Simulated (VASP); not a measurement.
# Li5Mg (P-62m) in VASP: single point with r2SCAN

Aim: the single point of Li5Mg with r2SCAN.

Program: VASP 6.6.1. These are calculated values, not measurements. Logs are shortened: lines on timing, memory, paths and dates and some standing lists are left out, and cuts for length are marked.

## Step 1: The cell of the first run

The structure is hexagonal, space group P-62m (No. 189). Conventional cell: a = 5.274 Å, b = 5.274 Å, c = 5.053 Å, α = 90.00°, β = 90.00°, γ = 120.00°. Li (site symmetry m2m) has 10 Li at 3.04 to 3.08 Å and 2 Mg at 3.07 Å within 4.0 Å. Li (site symmetry -6) has 9 Li at 3.05 to 3.08 Å and 3 Mg at 3.05 Å within 4.0 Å. Mg (site symmetry -62m) has 12 Li at 3.05 to 3.07 Å within 4.0 Å.

## Step 2: Single point, r2SCAN

The input, POSCAR:

```
Li5Mg
1.0
    5.2741255200      0.0000000000      0.0000000000
   -2.6370627600      4.5675266800      0.0000000000
    0.0000000000      0.0000000000      5.0531989800
Li Mg
5 1
Direct
    0.3322508100      0.0000000000      0.0000000000
    0.6666666667      0.3333333333      0.5000000000
    0.6677491900      0.6677491900      0.0000000000
    0.3333333333      0.6666666667      0.5000000000
    0.0000000000      0.3322508100      0.0000000000
    0.0000000000      0.0000000000      0.5000000000
```

The input, INCAR.step1:

```
SYSTEM = Li5Mg
PREC     = Accurate       ! precision mode
ENCUT    = 970            ! plane-wave cutoff, eV
ISMEAR   = -1             ! smearing method
SIGMA    = 0.01           ! smearing width, eV
LREAL    = .False.        ! projectors in reciprocal space
LASPH    = .True.         ! aspherical terms in the spheres
NELM     = 120            ! most SCF steps
NBANDS   = 22             ! bands
GGA      = PE             ! functional
ALGO     = Normal         ! electronic algorithm
EDIFF    = 1E-5           ! SCF threshold, eV
LWAVE    = .True.         ! write WAVECAR
LCHARG   = .False.        ! write CHGCAR
GGA_COMPAT= .False.
```

The input, INCAR.step2:

```
SYSTEM = Li5Mg
PREC     = Accurate       ! precision mode
ENCUT    = 970            ! plane-wave cutoff, eV
EDIFF    = 1E-6           ! SCF threshold, eV
ISMEAR   = -1             ! smearing method
SIGMA    = 0.01           ! smearing width, eV
LREAL    = .False.        ! projectors in reciprocal space
LASPH    = .True.         ! aspherical terms in the spheres
NELM     = 120            ! most SCF steps
ALGO     = Normal         ! electronic algorithm
ISIF     = 2              ! what is computed and relaxed
LWAVE    = .False.        ! write WAVECAR
LCHARG   = .False.        ! write CHGCAR
METAGGA  = R2SCAN         ! meta-GGA
LMIXTAU  = .True.       
NBANDS   = 22             ! bands
ISTART   = 1            
GGA_COMPAT= .False.
```

The input, KPOINTS:

```
Automatic mesh
0
Gamma
  3 3 3
  0 0 0
```

Potentials or basis: VASP PAW PBE potentials, release 64 (Li_sv, Mg_sv).

On the command line:

```bash
$ cat potpaw_PBE.64/Li_sv/POTCAR potpaw_PBE.64/Mg_sv/POTCAR > POTCAR
$ cp INCAR.step1 INCAR
$ mpirun -np 1 vasp_std > vasp.out
$ cp INCAR.step2 INCAR
$ mpirun -np 1 vasp_std > vasp.out
```

OUTCAR:

```text
SYSTEM = Li5Mg
   PREC = Accurate
   ENCUT = 970
   EDIFF = 1E-6
   ISMEAR = -1
   LREAL = .False.
   LASPH = .True.
   NELM = 120
   ISIF = 2
   METAGGA = R2SCAN
   ISTART = 1

 ion  position               nearest neighbor table
   1  0.332  0.000  0.000-
   2  0.667  0.333  0.500-
   3  0.668  0.668  0.000-
   4  0.333  0.667  0.500-
   5  0.000  0.332  0.000-
   6  0.000  0.000  0.500-

  LATTYP: Found a hexagonal cell.
 ALAT       =     5.2741255200
 C/A-ratio  =     0.9581112472

  Lattice vectors:

 A1 = (   5.2741255200,   0.0000000000,   0.0000000000)
 A2 = (  -2.6370627600,   4.5675266800,   0.0000000000)
 A3 = (   0.0000000000,   0.0000000000,   5.0531989800)

Analysis of symmetry for initial positions (statically):
=====================================================================
 Subroutine PRICEL returns:
 Original cell was already a primitive cell.

 Routine SETGRP: Setting up the symmetry group for a
 hexagonal supercell.

 Subroutine GETGRP returns: Found 12 space group operations
 (whereof 12 operations were pure point group operations)
 out of a pool of 24 trial point group operations.

The static configuration has the point symmetry D_3h.

Analysis of symmetry for dynamics (positions and initial velocities):
=====================================================================
 Subroutine PRICEL returns:
 Original cell was already a primitive cell.

 Routine SETGRP: Setting up the symmetry group for a
 hexagonal supercell.

 Subroutine GETGRP returns: Found 12 space group operations
 (whereof 12 operations were pure point group operations)
 out of a pool of 24 trial point group operations.

The dynamic configuration has the point symmetry D_3h.

 Subroutine INISYM returns: Found 12 space group operations
 (whereof 12 operations are pure point group operations),
 and found     1 'primitive' translations

----------------------------------------------------------------------------------------

                                     Primitive cell

  volume of cell :     121.7301

  direct lattice vectors                    reciprocal lattice vectors
     5.274125520  0.000000000  0.000000000     0.189604892  0.109468436  0.000000000
    -2.637062760  4.567526680  0.000000000     0.000000000  0.218936871  0.000000000
     0.000000000  0.000000000  5.053198980     0.000000000  0.000000000  0.197894443

  length of vectors
     5.274125520  5.274125517  5.053198980     0.218936871  0.218936871  0.197894443

  position of ions in fractional coordinates (direct lattice)
     0.332250810  0.000000000  0.000000000
     0.666666667  0.333333333  0.500000000
     0.667749190  0.667749190  0.000000000
     0.333333333  0.666666667  0.500000000
     0.000000000  0.332250810  0.000000000
     0.000000000  0.000000000  0.500000000

  ion indices of the primitive-cell ions
   primitive index   ion index
                 1           1
                 2           2
                 3           3
                 4           4
                 5           5
                 6           6

----------------------------------------------------------------------------------------

 KPOINTS: Automatic mesh

Automatic generation of k-mesh.
 Grid dimensions read from file:
 generate k-points for:    3    3    3

 Generating k-lattice:

  Cartesian coordinates                     Fractional coordinates (reciprocal lattice)
     0.063201631  0.036489479  0.000000000     0.333333333  0.000000000  0.000000000
     0.000000000  0.072978957  0.000000000     0.000000000  0.333333333  0.000000000
     0.000000000  0.000000000  0.065964814     0.000000000  0.000000000  0.333333333

  Length of vectors
     0.072978957  0.072978957  0.065964814

  Shift w.r.t. Gamma in fractional coordinates (k-lattice)
     0.000000000  0.000000000  0.000000000

 Subroutine IBZKPT returns following result:
 ===========================================

 Found      6 irreducible k-points:

 Following reciprocal coordinates:
            Coordinates               Weight
  0.000000  0.000000  0.000000      1.000000
  0.333333  0.000000  0.000000      6.000000
  0.333333  0.333333  0.000000      2.000000
  0.000000  0.000000  0.333333      2.000000
  0.333333  0.000000  0.333333     12.000000
  0.333333  0.333333  0.333333      4.000000
   k-points           NKPTS =      6   k-points in BZ     NKDIM =      6   number of bands    NBANDS=     22
   number of dos      NEDOS =    301   number of ions     NIONS =      6
   total plane-waves  NPLWV = 157464
   dimension x,y,z NGX =    54 NGY =   54 NGZ =   54
   dimension x,y,z NGXF=   108 NGYF=  108 NGZF=  108
   ions per type =               5   1
   NGX,Y,Z   is equivalent  to a cutoff of  17.02, 17.02, 17.77 a.u.
   NGXF,Y,Z  is equivalent  to a cutoff of  34.04, 34.04, 35.53 a.u.
 SYSTEM =  Li5Mg
   PREC   = accura    normal or accurate (medium, high low for compatibility)
   ISTART =      1    job   : 0-new  1-cont  2-samecut
   ICHARG =      0    charge: 1-file 2-atom 10-const
   ISPIN  =      1    spin polarized calculation?
   LNONCOLLINEAR =      F non collinear calculations
   LSORBIT =      F    spin-orbit coupling
   LASPH  =      T    aspherical Exc in radial PAW
   ENCUT  =  970.0 eV  71.29 Ry    8.44 a.u.  13.39 13.39 12.83*2*pi/ulx,y,z
   NELM   =    120;   NELMIN=  2; NELMDL=  0     # of ELM steps
   EDIFF  = 0.1E-05   stopping-criterion for ELM
   LREAL  =      F    real-space projection
   EDIFFG = 0.1E-04   stopping-criterion for IOM
   NSW    =      0    number of steps for IOM
   IBRION =     -1    ionic relax: 0-MD 1-quasi-New 2-CG
   NFREE  =      0    steps in history (QN), initial steepest desc. (CG)
   ISIF   =      2    stress and relaxation
   ISYM   =      2    0-nonsym 1-usesym 2-fastsym
   POTIM  = 0.5000    time-step for ionic-motion
   TEBEG  =    0.0;   TEEND  =   0.0 temperature during run
   PSTRESS=    0.0 pullay stress
   NELECT =      25.0000    total number of electrons
   NUPDOWN=      -1.0000    fix difference up-down
   EMIN   =  10.00;   EMAX   =-10.00  energy-range for DOS
   EFERMI =   0.00;   METHOD = LEGACY
   ISMEAR =    -1;   SIGMA  =   0.01  broadening in eV -4-tet -1-fermi 0-gaus
   EFERMI_NEDOS =   21; number of points for ismear=-14 and -15
   IALGO  =     38    algorithm
   IMIX   =      4    mixing-type and parameters
     AMIX     =   0.40;   BMIX     =  1.00
     AMIX_MAG =   1.60;   BMIX_MAG =  1.00
  volume/ion in A,a.u.               =      20.29       136.91
  Fermi-wavevector in a.u.,A,eV,Ry     =   0.965878  1.825244 12.693146  0.932920
  Thomas-Fermi vector in A             =   2.095632
   LORBIT       =      0    0 simple, 1 ext, 2 COOP (PROOUT), +10 PAW based schemes
   METAGGA = R2SCAN    functional components
   LHFCALC =     F    Hartree Fock is set to
   AEXX    =    0.0000 exact exchange contribution
   IVDW    =     0    specifies the selected vdW correction
   LEPSILON=     F    determine dielectric tensor
   LRPA    =     F    only Hartree local field effects (RPA)
 non-spin polarized calculation
  energy-cutoff  :      970.00
  volume of cell :      121.73
 maximum number of plane-waves:      8419
 NGX is ok and might be reduce to    54
   NGX = 27   NGY = 27   NGZ = 25

 number of electron      25.0000000 magnetization

 Free energy of the ion-electron system (eV)
  ---------------------------------------------------
  ext. energy  EPLUGINS =         0.00000000
  ---------------------------------------------------
  free energy    TOTEN  =       -16.09403849 eV

  energy without entropy =      -16.08815792  energy(sigma->0) =      -16.09109820

 E-fermi :   1.1844     XC(G=0):  -7.8909

 val. band max:        0.9349446768   @ k =   0.3333   0.3333   0.3333
 cond. band min:       1.1894611393   @ k =   0.3333   0.0000   0.3333
 fundamental gap:      0.2545164625
 Fermi energy:         1.1843528828

 k-point     1 :       0.0000    0.0000    0.0000
  band No.  band energies     occupation
      1     -77.9966      2.00000
      2     -47.0556      2.00000
      3     -47.0399      2.00000
      4     -47.0399      2.00000
      5     -46.9561      2.00000
      6     -46.9464      2.00000
[... 14 lines left out ...]
     21       7.4661      0.00000
     22       7.4661      0.00000

 k-point     2 :       0.3333    0.0000    0.0000
  band No.  band energies     occupation
      1     -77.9965      2.00000
      2     -47.0510      2.00000
      3     -47.0430      2.00000
      4     -47.0412      2.00000
      5     -46.9540      2.00000
      6     -46.9484      2.00000
[... 14 lines left out ...]
     21       6.9951      0.00000
     22       7.3559      0.00000

 k-point     3 :       0.3333    0.3333    0.0000
  band No.  band energies     occupation
      1     -77.9965      2.00000
      2     -47.0452      2.00000
      3     -47.0451      2.00000
      4     -47.0451      2.00000
      5     -46.9512      2.00000
      6     -46.9512      2.00000
[... 14 lines left out ...]
     21       7.1526      0.00000
     22      10.3958      0.00000

 k-point     4 :       0.0000    0.0000    0.3333
  band No.  band energies     occupation
      1     -77.9965      2.00000
      2     -47.0552      2.00000
      3     -47.0399      2.00000
      4     -47.0399      2.00000
      5     -46.9565      2.00000
      6     -46.9464      2.00000
[... 14 lines left out ...]
     21       6.5666      0.00000
     22       7.3628      0.00000

 k-point     5 :       0.3333    0.0000    0.3333
  band No.  band energies     occupation
      1     -77.9965      2.00000
      2     -47.0508      2.00000
      3     -47.0430      2.00000
      4     -47.0412      2.00000
      5     -46.9543      2.00000
      6     -46.9485      2.00000
[... 14 lines left out ...]
     21       7.7921      0.00000
     22       8.8601      0.00000

 k-point     6 :       0.3333    0.3333    0.3333
  band No.  band energies     occupation
      1     -77.9965      2.00000
      2     -47.0452      2.00000
      3     -47.0449      2.00000
      4     -47.0449      2.00000
      5     -46.9514      2.00000
      6     -46.9514      2.00000
[... 14 lines left out ...]
     21       7.6474      0.00000
     22       8.9995      0.00000

------------------------ aborting loop because EDIFF is reached ----------------------------------------

  FORCE on cell =-STRESS in cart. coord.  units (eV):
  Direction    XX          YY          ZZ          XY          YZ          ZX
  --------------------------------------------------------------------------------------
  -------------------------------------------------------------------------------------
  Total        0.3125463      0.3125463     -0.3123745      0.0000000      0.0000000      0.0000000
  in kB        4.1136466      4.1136466     -4.1113849      0.0000000      0.0000000      0.0000000
  external PRESSURE =       1.3719694 kB  Pullay stress =       0.0000000 kB

 VOLUME and BASIS-vectors are now :
 -----------------------------------------------------------------------------
  energy-cutoff  :      970.00
  volume of cell :      121.73
      direct lattice vectors                 reciprocal lattice vectors
     5.274125520  0.000000000  0.000000000     0.189604892  0.109468436  0.000000000
    -2.637062760  4.567526680  0.000000000     0.000000000  0.218936871  0.000000000
     0.000000000  0.000000000  5.053198980     0.000000000  0.000000000  0.197894443

 POSITION                                       TOTAL-FORCE (eV/Angst)
 -----------------------------------------------------------------------------------
      1.75233      0.00000      0.00000         0.054984     -0.000000      0.000000
      2.63706      1.52251      2.52660        -0.000000     -0.000000     -0.000000
      1.76090      3.04996      0.00000        -0.027492     -0.047618      0.000000
     -0.00000      3.04502      2.52660        -0.000000     -0.000000     -0.000000
     -0.87617      1.51756      0.00000        -0.027492      0.047618     -0.000000
      0.00000      0.00000      2.52660        -0.000000     -0.000000     -0.000000
 -----------------------------------------------------------------------------------
    total drift:                               -0.000000     -0.000000      0.000000

  FREE ENERGIE OF THE ION-ELECTRON SYSTEM (eV)
  ---------------------------------------------------
  free  energy   TOTEN  =       -16.0940384858 eV

  energy  without entropy=      -16.0881579223  energy(sigma->0) =      -16.09109820
```

Wall time 4.8 min (1 thread of Intel Xeon 6975P-C (Granite Rapids), shared host); peak memory 0.44 GiB.

Results:

- Free energy: -16.0940 eV
- Pressure: 0.1 GPa
- Largest force: 0.055 eV/Å
- Band gap on the k mesh: zero (an odd number of electrons rules out a gap without spin polarisation)

Forces on the atoms (eV/Å):
```
Li   0.055  0.000  0.000
Li   0.000  0.000  0.000
Li  -0.027 -0.048  0.000
Li   0.000  0.000  0.000
Li  -0.027  0.048  0.000
Mg   0.000  0.000  0.000
```

Caveat: the k points lie up to 0.46 Å⁻¹ apart, too coarse for converged energies and pressures of a metal; the PAW data sets were made with another functional, which shifts forces and pressure a little.

The gap in the log of VASP goes by the Fermi energy; the results here count the filled bands.